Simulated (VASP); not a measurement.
CuPd (Skaergaardite), 2 atoms in the cell. The structure is cubic, space group Pm-3m (No. 221). Conventional cell: a = 2.988 Å, b = 2.988 Å, c = 2.988 Å, α = 90.00°, β = 90.00°, γ = 90.00°. Pd (site symmetry m-3m) has 8 Cu at 2.59 Å as nearest neighbours. Around Cu (site symmetry m-3m) lie 8 Pd at 2.59 Å. 

```yaml
Program: VASP 6.6.1
Task: relaxation of cell and atoms
Functional: rSCAN
Potentials_or_basis: VASP PAW PBE potentials, release 64 (Pd, Cu)
Cutoff: 600 eV
k_mesh: 9 × 9 × 9
Occupations: methfessel-paxton, width 0.1 eV
Spin: no spin polarisation
Further_INCAR_settings: ALGO = Normal; EDIFF = 1e-06; IBRION = 2; EDIFFG = -0.02; NSW = 40; ISIF = 3
```

Potentials or basis: VASP PAW PBE potentials, release 64 (Pd, Cu).

Run with:

```sh
$ cat potpaw_PBE.64/Pd/POTCAR potpaw_PBE.64/Cu/POTCAR > POTCAR
$ mpirun -np 1 vasp_std > vasp.out
```

Hardware: 1 thread of Intel(R) Xeon(R) 6975P-C (Granite Rapids) (shared host).

**Question.** Estimate the wall time of this run.

**Answer.** It took 50 s on 1 thread of Intel(R) Xeon(R) 6975P-C (Granite Rapids), with other jobs on the host, peak memory 0.16 GiB. Counts: scf iterations 35, k points 35, ion steps 3.
